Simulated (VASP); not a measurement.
# SrCa (P-6m2) in VASP: notebook

Runs on SrCa. Level: r2SCAN. Tasks: single point.

All numbers are computed with VASP 6.6.1; they aren't measurements. Logs are shortened: lines on timing, memory, paths and dates and some standing lists are left out, and cuts for length are marked.

## Step 1: The cell of the first run

The structure is hexagonal, space group P-6m2 (No. 187). Conventional cell: a = 4.127 Å, b = 4.127 Å, c = 6.783 Å, α = 90.00°, β = 90.00°, γ = 120.00°. Within 5.4 Å of Sr (site symmetry -6m2) lie 6 Sr at 4.13 Å and 6 Ca at 4.15 Å. Ca (site symmetry -6m2) has 6 Ca at 4.13 Å and 6 Sr at 4.15 Å within 5.4 Å.

## Step 2: Single point, r2SCAN

POSCAR

```
SrCa
1.0
    4.1271635711      0.0000000000      0.0000000000
   -2.0635817855      3.5742284981      0.0000000000
    0.0000000000      0.0000000000      6.7833483945
Sr Ca
1 1
Direct
    0.6666666667      0.3333333333      0.5000000000
    0.0000000000      0.0000000000      0.0000000000
```

INCAR.step1

```
  ALGO = Normal
  EDIFF = 1E-4
  ENCUT = 520
  GGA = PE
  ISMEAR = 0
  LASPH = T
  LCHARG = F
  LREAL = F
  LWAVE = T
  NBANDS = 17
  NELM = 60
  PREC = Accurate
  SIGMA = 0.1
```

INCAR.step2

```
  ALGO = Normal
  EDIFF = 1E-7
  ENCUT = 520
  ISIF = 2
  ISMEAR = 0
  ISTART = 1
  LASPH = T
  LCHARG = T
  LELF = T
  LMIXTAU = T
  LREAL = F
  LVHAR = T
  LWAVE = F
  METAGGA = R2SCAN
  NBANDS = 17
  NELM = 60
  PREC = Accurate
  SIGMA = 0.1
```

KPOINTS

```
k-points
0
Gamma
  12 12 6
```

Potentials or basis: VASP PAW PBE potentials, release 64 (Sr_sv, Ca_sv).

On the command line:

```bash
$ cat potpaw_PBE.64/Sr_sv/POTCAR potpaw_PBE.64/Ca_sv/POTCAR > POTCAR
$ cp INCAR.step1 INCAR
$ mpirun -np 1 vasp_std > vasp.out
$ cp INCAR.step2 INCAR
$ mpirun -np 1 vasp_std > vasp.out
```

OUTCAR:

```text
EDIFF = 1E-7
   ENCUT = 520
   ISIF = 2
   ISMEAR = 0
   ISTART = 1
   LASPH = T
   LREAL = F
   METAGGA = R2SCAN
   NELM = 60
   PREC = Accurate

 ion  position               nearest neighbor table
   1  0.667  0.333  0.500-   2 4.15   2 4.15   2 4.15   2 4.15   2 4.15   2 4.15
   2  0.000  0.000  0.000-   1 4.15   1 4.15   1 4.15   1 4.15   1 4.15   1 4.15

  LATTYP: Found a hexagonal cell.
 ALAT       =     4.1271635711
 C/A-ratio  =     1.6435860313

  Lattice vectors:

 A1 = (   4.1271635711,   0.0000000000,   0.0000000000)
 A2 = (  -2.0635817855,   3.5742284981,   0.0000000000)
 A3 = (   0.0000000000,   0.0000000000,   6.7833483945)

Analysis of symmetry for initial positions (statically):
=====================================================================
 Subroutine PRICEL returns:
 Original cell was already a primitive cell.

 Routine SETGRP: Setting up the symmetry group for a
 hexagonal supercell.

 Subroutine GETGRP returns: Found 12 space group operations
 (whereof 12 operations were pure point group operations)
 out of a pool of 24 trial point group operations.

The static configuration has the point symmetry D_3h.

Analysis of symmetry for dynamics (positions and initial velocities):
=====================================================================
 Subroutine PRICEL returns:
 Original cell was already a primitive cell.

 Routine SETGRP: Setting up the symmetry group for a
 hexagonal supercell.

 Subroutine GETGRP returns: Found 12 space group operations
 (whereof 12 operations were pure point group operations)
 out of a pool of 24 trial point group operations.

The dynamic configuration has the point symmetry D_3h.

 Subroutine INISYM returns: Found 12 space group operations
 (whereof 12 operations are pure point group operations),
 and found     1 'primitive' translations

----------------------------------------------------------------------------------------

                                     Primitive cell

  volume of cell :     100.0641

  direct lattice vectors                    reciprocal lattice vectors
     4.127163571  0.000000000  0.000000000     0.242297157  0.139890329  0.000000000
    -2.063581785  3.574228498  0.000000000     0.000000000  0.279780658  0.000000000
     0.000000000  0.000000000  6.783348394     0.000000000  0.000000000  0.147419820

  length of vectors
     4.127163571  4.127163571  6.783348394     0.279780658  0.279780658  0.147419820

  position of ions in fractional coordinates (direct lattice)
     0.666666667  0.333333333  0.500000000
[... 79 lines left out ...]
   LREAL  =      F    real-space projection
   EDIFFG = 0.1E-05   stopping-criterion for IOM
   NSW    =      0    number of steps for IOM
   IBRION =     -1    ionic relax: 0-MD 1-quasi-New 2-CG
   NFREE  =      0    steps in history (QN), initial steepest desc. (CG)
   ISIF   =      2    stress and relaxation
   ISYM   =      2    0-nonsym 1-usesym 2-fastsym
   POTIM  = 0.5000    time-step for ionic-motion
   TEBEG  =    0.0;   TEEND  =   0.0 temperature during run
   PSTRESS=    0.0 pullay stress
   NELECT =      20.0000    total number of electrons
   NUPDOWN=      -1.0000    fix difference up-down
   EMIN   =  10.00;   EMAX   =-10.00  energy-range for DOS
   EFERMI =   0.00;   METHOD = LEGACY
   ISMEAR =     0;   SIGMA  =   0.10  broadening in eV -4-tet -1-fermi 0-gaus
   EFERMI_NEDOS =   21; number of points for ismear=-14 and -15
   IALGO  =     38    algorithm
   IMIX   =      4    mixing-type and parameters
     AMIX     =   0.40;   BMIX     =  1.00
     AMIX_MAG =   1.60;   BMIX_MAG =  1.00
  volume/ion in A,a.u.               =      50.03       337.63
  Fermi-wavevector in a.u.,A,eV,Ry     =   0.957177  1.808802 12.465484  0.916187
  Thomas-Fermi vector in A             =   2.086171
   LORBIT       =      0    0 simple, 1 ext, 2 COOP (PROOUT), +10 PAW based schemes
   METAGGA = R2SCAN    functional components
   LHFCALC =     F    Hartree Fock is set to
   AEXX    =    0.0000 exact exchange contribution
   IVDW    =     0    specifies the selected vdW correction
   LEPSILON=     F    determine dielectric tensor
   LRPA    =     F    only Hartree local field effects (RPA)
 non-spin polarized calculation
 Gauss-broadening in eV      SIGMA  =   0.10
  energy-cutoff  :      520.00
  volume of cell :      100.06
 maximum number of plane-waves:      2743
 NGX is ok and might be reduce to    32
   NGX = 15   NGY = 15   NGZ = 25

 number of electron      19.9999999 magnetization

 Free energy of the ion-electron system (eV)
  ---------------------------------------------------
  ext. energy  EPLUGINS =         0.00000000
  ---------------------------------------------------
  free energy    TOTEN  =       -22.07691614 eV

  energy without entropy =      -22.06690938  energy(sigma->0) =      -22.07191276

 E-fermi :   1.7115     XC(G=0):  -7.8930

 val. band max:        1.7026761417   @ k =   0.3333   0.1667   0.0000
 cond. band min:       1.7139091282   @ k =   0.1667   0.1667   0.0000
 fundamental gap:      0.0112329865
 Fermi energy:         1.7115273478

 k-point     1 :       0.0000    0.0000    0.0000
  band No.  band energies     occupation
      1     -42.4699      2.00000
      2     -36.1868      2.00000
      3     -22.5611      2.00000
      4     -22.5239      2.00000
      5     -22.5238      2.00000
      6     -17.5417      2.00000
[... 457 lines left out ...]
      4     -22.5545      2.00000
      5     -22.5350      2.00000
      6     -17.6235      2.00000
[... 9 lines left out ...]
     16       5.1440      0.00000
     17       5.3092      0.00000

 [... further k-points ...]

------------------------ aborting loop because EDIFF is reached ----------------------------------------

  FORCE on cell =-STRESS in cart. coord.  units (eV):
  Direction    XX          YY          ZZ          XY          YZ          ZX
  --------------------------------------------------------------------------------------
  -------------------------------------------------------------------------------------
  Total       -0.0018939     -0.0018939     -0.0057615     -0.0000000      0.0000000      0.0000000
  in kB       -0.0303240     -0.0303240     -0.0922505     -0.0000000      0.0000000      0.0000000
  external PRESSURE =      -0.0509662 kB  Pullay stress =       0.0000000 kB

 VOLUME and BASIS-vectors are now :
 -----------------------------------------------------------------------------
  energy-cutoff  :      520.00
  volume of cell :      100.06
      direct lattice vectors                 reciprocal lattice vectors
     4.127163571  0.000000000  0.000000000     0.242297157  0.139890329  0.000000000
    -2.063581785  3.574228498  0.000000000     0.000000000  0.279780658  0.000000000
     0.000000000  0.000000000  6.783348394     0.000000000  0.000000000  0.147419820

 POSITION                                       TOTAL-FORCE (eV/Angst)
 -----------------------------------------------------------------------------------
      2.06358      1.19141      3.39167        -0.000000      0.000000      0.000000
      0.00000      0.00000      0.00000         0.000000     -0.000000      0.000000
 -----------------------------------------------------------------------------------
    total drift:                               -0.000000      0.000000      0.000000

  FREE ENERGIE OF THE ION-ELECTRON SYSTEM (eV)
  ---------------------------------------------------
  free  energy   TOTEN  =       -22.0769161408 eV

  energy  without entropy=      -22.0669093823  energy(sigma->0) =      -22.07191276
```

OUTCAR.step1:

```text
EDIFF = 1E-4
   ENCUT = 520
   GGA = PE
   ISMEAR = 0
   LASPH = T
[... 702 lines left out ...]
 -----------------------------------------------------------------------------------
      2.06358      1.19141      3.39167        -0.000000      0.000000      0.000000
      0.00000      0.00000      0.00000         0.000000      0.000000      0.000000
 -----------------------------------------------------------------------------------
    total drift:                               -0.000000      0.000000      0.000000

  FREE ENERGIE OF THE ION-ELECTRON SYSTEM (eV)
  ---------------------------------------------------
  free  energy   TOTEN  =        -3.5170301883 eV

  energy  without entropy=       -3.5061265598  energy(sigma->0) =       -3.51157837
```

It took 6.3 min on 1 thread of AMD EPYC 9R45 (Zen 5), shared host; peak memory 0.3 GiB.

What came out:

| Item | Value |
| --- | --- |
| Free energy | -22.0769 eV |
| Pressure | 0.0 GPa |
| Band gap on the k mesh | zero (bands 10 and 11 overlap by 0.52 eV) |

Caveat: the PAW data sets were made with another functional, which shifts forces and pressure a little.

## Step 3: Single point, r2SCAN (strain along c alone, the other axes held: +2.0 %)

POSCAR: that of step 2 with these lines changed.

```diff
@@ -4,3 +4,3 @@
    -2.0635817855      3.5742284981      0.0000000000
-    0.0000000000      0.0000000000      6.7833483945
+    0.0000000000      0.0000000000      6.9190153624
 Sr Ca
```

INCAR.step1

```
SYSTEM = SrCa
  ALGO = Normal
  EDIFF = 1E-4
  ENCUT = 520
  GGA = PE
  ISMEAR = 0
  LASPH = .True.
  LCHARG = .False.
  LREAL = .False.
  LWAVE = .True.
  NBANDS = 17
  NELM = 100
  PREC = Accurate
  SIGMA = 0.1
```

INCAR.step2

```
SYSTEM = SrCa
  ALGO = Normal
  EDIFF = 1E-7
  ENCUT = 520
  ISIF = 2
  ISMEAR = 0
  ISTART = 1
  LASPH = .True.
  LCHARG = .True.
  LELF = .True.
  LMIXTAU = .True.
  LREAL = .False.
  LVHAR = .True.
  LWAVE = .False.
  METAGGA = R2SCAN
  NBANDS = 17
  NELM = 100
  PREC = Accurate
  SIGMA = 0.1
```

KPOINTS

```
k-points
0
Gamma
  12 12 6
  0 0 0
```

Potentials or basis: VASP PAW PBE potentials, release 64 (Sr_sv, Ca_sv).

On the command line:

```bash
$ cat potpaw_PBE.64/Sr_sv/POTCAR potpaw_PBE.64/Ca_sv/POTCAR > POTCAR
$ cp INCAR.step1 INCAR
$ mpirun -np 1 vasp_std > vasp.out
$ cp INCAR.step2 INCAR
$ mpirun -np 1 vasp_std > vasp.out
```

It took 6.3 min on 1 thread of AMD EPYC 9R45 (Zen 5), shared host; peak memory 0.31 GiB.

Results (log left out):

```yaml
Free_energy: -22.0725 eV
Pressure: -0.3 GPa
Band_gap_on_the_k_mesh: zero (bands 10 and 11 overlap by 0.63 eV)
```

Stress tensor (GPa, compression positive):
```
-0.08  0.00  0.00
 0.00 -0.08  0.00
 0.00  0.00 -0.77
```

Levels at points of the mesh, in eV from the Fermi level:
```tsv
k point	band 7	band 8	band 9	band 10	band 11	band 12	band 13	band 14
(0.00, 0.00, 0.00)	-19.21	-19.21	-4.01	-1.13	-0.34	2.38	2.46	2.46
(0.50, 0.00, 0.00)	-19.26	-19.26	-1.12	-0.66	0.16	0.40	1.36	1.94
(0.00, 0.00, 0.50)	-19.21	-19.21	-3.07	-3.01	1.31	1.44	2.42	2.42
(0.50, 0.00, 0.50)	-19.26	-19.26	-0.81	-0.64	-0.05	0.25	1.48	1.56
```

Caveat: the cell differs from its parent crystal (strain along c alone, the other axes held: +2.0 %); the PAW data sets were made with another functional, which shifts forces and pressure a little.

## Step 4: Single point, r2SCAN (strain along c alone, the other axes held: +4.0 %)

POSCAR: that of step 3 with these lines changed.

```diff
@@ -4,3 +4,3 @@
    -2.0635817855      3.5742284981      0.0000000000
-    0.0000000000      0.0000000000      6.9190153624
+    0.0000000000      0.0000000000      7.0546823303
 Sr Ca
```

INCAR.step1

```
SYSTEM = SrCa
ALGO = Normal
EDIFF = 1E-4
ENCUT = 520
GGA = PE
ISMEAR = 0
LASPH = .True.
LCHARG = .False.
LREAL = .False.
LWAVE = .True.
NBANDS = 17
NELM = 60
PREC = Accurate
SIGMA = 0.1
```

INCAR.step2

```
SYSTEM = SrCa
ALGO = Normal
EDIFF = 1E-7
ENCUT = 520
ISIF = 2
ISMEAR = 0
ISTART = 1
LASPH = .True.
LCHARG = .False.
LMIXTAU = .True.
LREAL = .False.
LWAVE = .False.
METAGGA = R2SCAN
NBANDS = 17
NELM = 60
PREC = Accurate
SIGMA = 0.1
```

KPOINTS is that of step 3.

On the command line:

```bash
$ cat potpaw_PBE.64/Sr_sv/POTCAR potpaw_PBE.64/Ca_sv/POTCAR > POTCAR
$ cp INCAR.step1 INCAR
$ mpirun -np 1 vasp_std > vasp.out
$ cp INCAR.step2 INCAR
$ mpirun -np 1 vasp_std > vasp.out
```

It took 6.6 min on 1 thread of AMD EPYC 9R45 (Zen 5), shared host; peak memory 0.31 GiB.

It converged, with:

| Quantity | Value |
| --- | --- |
| Free energy | -22.0590 eV |
| Pressure | -0.6 GPa |
| Band gap on the k mesh | zero (bands 10 and 11 overlap by 0.72 eV) |

Stress tensor (GPa, compression positive):
```
-0.14  0.00  0.00
 0.00 -0.14  0.00
 0.00  0.00 -1.43
```

Levels at points of the mesh, in eV from the Fermi level:
```csv
k point,band 8,band 9,band 10,band 11,band 12,band 13
"(0.00, 0.00, 0.00)",-19.26,-3.97,-1.19,-0.42,2.27,2.44
"(0.50, 0.00, 0.00)",-19.30,-1.09,-0.64,0.17,0.41,1.32
"(0.00, 0.00, 0.50)",-19.26,-3.08,-3.02,1.22,1.37,2.41
"(0.50, 0.00, 0.50)",-19.30,-0.78,-0.62,-0.06,0.25,1.45
```

Caveat: the cell differs from its parent crystal (strain along c alone, the other axes held: +4.0 %); the PAW data sets were made with another functional, which shifts forces and pressure a little.

## Step 5: Overview

| cell | gap on the mesh (eV) | pressure (GPa) |
| --- | --- | --- |
| a = 4.127, b = 4.127, c = 6.783 Å, angles 90.0, 90.0, 120.0°, 2 atoms | none | 0.0 |
| a = 4.127, b = 4.127, c = 6.919 Å, angles 90.0, 90.0, 120.0°, 2 atoms | none | -0.3 |
| a = 4.127, b = 4.127, c = 7.055 Å, angles 90.0, 90.0, 120.0°, 2 atoms | none | -0.6 |

Alike in all rows: task single point; level r2SCAN; potentials or basis VASP PAW PBE potentials, release 64 (Sr_sv, Ca_sv); no spin polarisation; k mesh 12 × 12 × 6; cutoff (eV) 520; smearing gaussian 0.1 eV.

Caveats: the PAW data sets were made with another functional, which shifts forces and pressure a little.

Total energies depend on the potentials used, so only differences within one code and one set of settings carry meaning.

The gap in the log of VASP goes by the Fermi energy; the results here count the filled bands.